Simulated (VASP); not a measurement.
# Nb (Im-3m) in VASP: single point with PBE

Aim: the single point of Nb with PBE.

All numbers are computed with VASP 6.6.1; they aren't measurements. Logs are shortened: lines on timing, memory, paths and dates and some standing lists are left out, and cuts for length are marked.

## (1) Starting point

It takes space group Im-3m (No. 229, cubic). Conventional cell: a = 3.300 Å, b = 3.300 Å, c = 3.300 Å, α = 90.00°, β = 90.00°, γ = 90.00°. Around Nb (site symmetry m-3m) lie 8 Nb at 2.86 Å.

## (2) Single point, PBE

INCAR

```
PREC = Accurate
ENCUT = 520
EDIFF = 1E-6
ISMEAR = -1
SIGMA = 0.08
LREAL = False
LASPH = True
NELM = 100
ALGO = Normal
ISIF = 2
LWAVE = False
LCHARG = True
GGA = PE
LELF = True
LVHAR = True
NBANDS = 12
```

KPOINTS

```
Automatic mesh
0
Gamma
  14 14 14
```

POSCAR

```
Nb
1.0
   -1.6502000000      1.6502000000      1.6502000000
    1.6502000000     -1.6502000000      1.6502000000
    1.6502000000      1.6502000000     -1.6502000000
Nb
1
Direct
    0.0000000000      0.0000000000      0.0000000000
```

Potentials or basis: VASP PAW PBE potentials, release 64 (Nb_sv).

Launch:

```console
$ cat potpaw_PBE.64/Nb_sv/POTCAR > POTCAR
$ mpirun -np 1 vasp_std > vasp.out
```

OUTCAR:

```text
PREC = Accurate
   ENCUT = 520
   EDIFF = 1E-6
   ISMEAR = -1
   LREAL = False
   LASPH = True
   NELM = 100
   ISIF = 2
   GGA = PE

 ion  position               nearest neighbor table
   1  0.000  0.000  0.000-

  LATTYP: Found a body centered cubic cell.
 ALAT       =     3.3004000000

  Lattice vectors:

 A1 = (  -1.6502000000,   1.6502000000,   1.6502000000)
 A2 = (   1.6502000000,  -1.6502000000,   1.6502000000)
 A3 = (   1.6502000000,   1.6502000000,  -1.6502000000)

Analysis of symmetry for initial positions (statically):
=====================================================================
 Subroutine PRICEL returns:
 Original cell was already a primitive cell.

 Routine SETGRP: Setting up the symmetry group for a
 body centered cubic supercell.

 Subroutine GETGRP returns: Found 48 space group operations
 (whereof 48 operations were pure point group operations)
 out of a pool of 48 trial point group operations.

The static configuration has the point symmetry O_h .

Analysis of symmetry for dynamics (positions and initial velocities):
=====================================================================
 Subroutine PRICEL returns:
 Original cell was already a primitive cell.

 Routine SETGRP: Setting up the symmetry group for a
 body centered cubic supercell.

 Subroutine GETGRP returns: Found 48 space group operations
 (whereof 48 operations were pure point group operations)
 out of a pool of 48 trial point group operations.

The dynamic configuration has the point symmetry O_h .

 Subroutine INISYM returns: Found 48 space group operations
 (whereof 48 operations are pure point group operations),
 and found     1 'primitive' translations

----------------------------------------------------------------------------------------

                                     Primitive cell

  volume of cell :      17.9750

  direct lattice vectors                    reciprocal lattice vectors
    -1.650200000  1.650200000  1.650200000     0.000000000  0.302993577  0.302993577
     1.650200000 -1.650200000  1.650200000     0.302993577  0.000000000  0.302993577
     1.650200000  1.650200000 -1.650200000     0.302993577  0.302993577  0.000000000

  length of vectors
     2.858230243  2.858230243  2.858230243     0.428497625  0.428497625  0.428497625

  position of ions in fractional coordinates (direct lattice)
     0.000000000  0.000000000  0.000000000

  ion indices of the primitive-cell ions
   primitive index   ion index
                 1           1

----------------------------------------------------------------------------------------

 KPOINTS: Automatic mesh

Automatic generation of k-mesh.
 Grid dimensions read from file:
 generate k-points for:   14   14   14

 Generating k-lattice:

  Cartesian coordinates                     Fractional coordinates (reciprocal lattice)
     0.000000000  0.021642398  0.021642398     0.071428571  0.000000000  0.000000000
     0.021642398  0.000000000  0.021642398     0.000000000  0.071428571  0.000000000
     0.021642398  0.021642398  0.000000000     0.000000000  0.000000000  0.071428571

  Length of vectors
     0.030606973  0.030606973  0.030606973

  Shift w.r.t. Gamma in fractional coordinates (k-lattice)
     0.000000000  0.000000000  0.000000000

 Subroutine IBZKPT returns following result:
 ===========================================

 Found    104 irreducible k-points:

 Following reciprocal coordinates:
            Coordinates               Weight
  0.000000  0.000000  0.000000      1.000000
  0.071429  0.000000  0.000000     12.000000
  0.142857  0.000000  0.000000     12.000000
  0.214286  0.000000  0.000000     12.000000
  0.285714  0.000000  0.000000     12.000000
  0.357143  0.000000  0.000000     12.000000
[... 16 lines left out ...]
  0.285714  0.285714  0.000000     24.000000
  0.357143  0.285714  0.000000     24.000000
 [... further k-points ...]
   k-points           NKPTS =    104   k-points in BZ     NKDIM =    104   number of bands    NBANDS=     12
   number of dos      NEDOS =    301   number of ions     NIONS =      1
   total plane-waves  NPLWV =  13824
   dimension x,y,z NGX =    24 NGY =   24 NGZ =   24
   dimension x,y,z NGXF=    48 NGYF=   48 NGZF=   48
   ions per type =               1
   NGX,Y,Z   is equivalent  to a cutoff of  13.96, 13.96, 13.96 a.u.
   NGXF,Y,Z  is equivalent  to a cutoff of  27.92, 27.92, 27.92 a.u.
 SYSTEM =  unknown system
   PREC   = accura    normal or accurate (medium, high low for compatibility)
   ISTART =      0    job   : 0-new  1-cont  2-samecut
   ICHARG =      2    charge: 1-file 2-atom 10-const
   ISPIN  =      1    spin polarized calculation?
   LNONCOLLINEAR =      F non collinear calculations
   LSORBIT =      F    spin-orbit coupling
   LASPH  =      T    aspherical Exc in radial PAW
   ENCUT  =  520.0 eV  38.22 Ry    6.18 a.u.   5.31  5.31  5.31*2*pi/ulx,y,z
   NELM   =    100;   NELMIN=  2; NELMDL= -5     # of ELM steps
   EDIFF  = 0.1E-05   stopping-criterion for ELM
   LREAL  =      F    real-space projection
   EDIFFG = 0.1E-04   stopping-criterion for IOM
   NSW    =      0    number of steps for IOM
   IBRION =     -1    ionic relax: 0-MD 1-quasi-New 2-CG
   NFREE  =      0    steps in history (QN), initial steepest desc. (CG)
   ISIF   =      2    stress and relaxation
   ISYM   =      2    0-nonsym 1-usesym 2-fastsym
   POTIM  = 0.5000    time-step for ionic-motion
   TEBEG  =    0.0;   TEEND  =   0.0 temperature during run
   PSTRESS=    0.0 pullay stress
   NELECT =      13.0000    total number of electrons
   NUPDOWN=      -1.0000    fix difference up-down
   EMIN   =  10.00;   EMAX   =-10.00  energy-range for DOS
   EFERMI =   0.00;   METHOD = LEGACY
   ISMEAR =    -1;   SIGMA  =   0.08  broadening in eV -4-tet -1-fermi 0-gaus
   EFERMI_NEDOS =   21; number of points for ismear=-14 and -15
   IALGO  =     38    algorithm
   IMIX   =      4    mixing-type and parameters
     AMIX     =   0.40;   BMIX     =  1.00
     AMIX_MAG =   1.60;   BMIX_MAG =  1.00
  volume/ion in A,a.u.               =      17.98       121.30
  Fermi-wavevector in a.u.,A,eV,Ry     =   1.469488  2.776930 29.380351  2.159395
  Thomas-Fermi vector in A             =   2.584859
   LORBIT       =      0    0 simple, 1 ext, 2 COOP (PROOUT), +10 PAW based schemes
   GGA     = PE    functional components
   LHFCALC =     F    Hartree Fock is set to
   AEXX    =    0.0000 exact exchange contribution
   IVDW    =     0    specifies the selected vdW correction
   LEPSILON=     F    determine dielectric tensor
   LRPA    =     F    only Hartree local field effects (RPA)
 non-spin polarized calculation
  energy-cutoff  :      520.00
  volume of cell :       17.98
 maximum number of plane-waves:       496
 NGX is ok and might be reduce to    24
   NGX = 11   NGY = 11   NGZ = 11

 number of electron      13.0000000 magnetization

 Free energy of the ion-electron system (eV)
  ---------------------------------------------------
  ext. energy  EPLUGINS =         0.00000000
  ---------------------------------------------------
  free energy    TOTEN  =       -10.22845354 eV

  energy without entropy =      -10.19455429  energy(sigma->0) =      -10.21150392

 E-fermi :  11.2237     XC(G=0): -12.5112

 val. band max:       11.2231484041   @ k =   0.5000   0.5000   0.1429
 cond. band min:      11.2392746138   @ k =  -0.2857   0.4286   0.1429
 fundamental gap:      0.0161262097
 Fermi energy:        11.2236764777

 k-point     1 :       0.0000    0.0000    0.0000
  band No.  band energies     occupation
      1     -43.1601      2.00000
      2     -18.4527      2.00000
      3     -18.4527      2.00000
      4     -18.4527      2.00000
      5       5.2577      2.00000
      6      11.5722      0.02531
      7      11.5722      0.02531
      8      11.5722      0.02531
      9      14.4888      0.00000
     10      14.4888      0.00000
     11      25.4334      0.00000
     12      25.4334      0.00000

 k-point     2 :       0.0714    0.0000    0.0000
  band No.  band energies     occupation
      1     -43.1481      2.00000
      2     -18.5257      2.00000
      3     -18.4749      2.00000
      4     -18.4534      2.00000
      5       5.4685      2.00000
      6      11.4425      0.12182
      7      11.5399      0.03769
      8      11.7740      0.00206
      9      14.2930      0.00000
     10      14.4892      0.00000
     11      25.6050      0.00000
     12      25.7981      0.00000

 k-point     3 :       0.1429    0.0000    0.0000
  band No.  band energies     occupation
      1     -43.1144      2.00000
      2     -18.7266      2.00000
      3     -18.5364      2.00000
      4     -18.4551      2.00000
      5       6.0528      2.00000
      6      11.1019      1.64181
      7      11.3912      0.21926
      8      12.3671      0.00000
      9      13.9653      0.00000
     10      14.5075      0.00000
     11      25.9535      0.00000
     12      26.8382      0.00000
[... 286 lines left out ...]
 k-point    23 :       0.2857    0.2857    0.0000
  band No.  band energies     occupation
      1     -42.8911      2.00000
      2     -19.5516      2.00000
      3     -19.1890      2.00000
      4     -18.6159      2.00000
      5       8.9131      2.00000
      6       9.9026      2.00000
      7      10.8389      1.98383
      8      14.4762      0.00000
      9      15.2633      0.00000
     10      20.2144      0.00000
     11      22.0716      0.00000
     12      24.0735      0.00000

 k-point    24 :       0.3571    0.2857    0.0000
  band No.  band energies     occupation
      1     -42.8833      2.00000
      2     -19.5002      2.00000
      3     -19.2906      2.00000
      4     -18.6229      2.00000
      5       8.9631      2.00000
      6      10.0551      2.00000
      7      10.6983      1.99719
      8      14.7080      0.00000
      9      15.1936      0.00000
     10      21.3451      0.00000
     11      21.4784      0.00000
     12      23.1666      0.00000

 [... further k-points ...]
[... 5 lines left out ...]
  --------------------------------------------------------------------------------------
  -------------------------------------------------------------------------------------
  Total        0.1763176      0.1763176      0.1763176     -0.0000000     -0.0000000      0.0000000
  in kB       15.7158016     15.7158016     15.7158016     -0.0000000     -0.0000000      0.0000000
  external PRESSURE =      15.7158016 kB  Pullay stress =       0.0000000 kB

 VOLUME and BASIS-vectors are now :
 -----------------------------------------------------------------------------
  energy-cutoff  :      520.00
  volume of cell :       17.98
      direct lattice vectors                 reciprocal lattice vectors
    -1.650200000  1.650200000  1.650200000     0.000000000  0.302993577  0.302993577
     1.650200000 -1.650200000  1.650200000     0.302993577  0.000000000  0.302993577
     1.650200000  1.650200000 -1.650200000     0.302993577  0.302993577  0.000000000

 POSITION                                       TOTAL-FORCE (eV/Angst)
 -----------------------------------------------------------------------------------
      0.00000      0.00000      0.00000        -0.000000     -0.000000     -0.000000
 -----------------------------------------------------------------------------------
    total drift:                                0.000000      0.000000      0.000000

  FREE ENERGIE OF THE ION-ELECTRON SYSTEM (eV)
  ---------------------------------------------------
  free  energy   TOTEN  =       -10.2284535436 eV

  energy  without entropy=      -10.1945542885  energy(sigma->0) =      -10.21150392
```

It took 16 s on 1 thread of Intel Xeon Platinum 8488C (Sapphire Rapids), shared host; peak memory 0.15 GiB.

What came out:

```
Free energy            : -10.2285 eV
Pressure               : 1.6 GPa
Band gap on the k mesh : none (metal or under the smearing width)
```
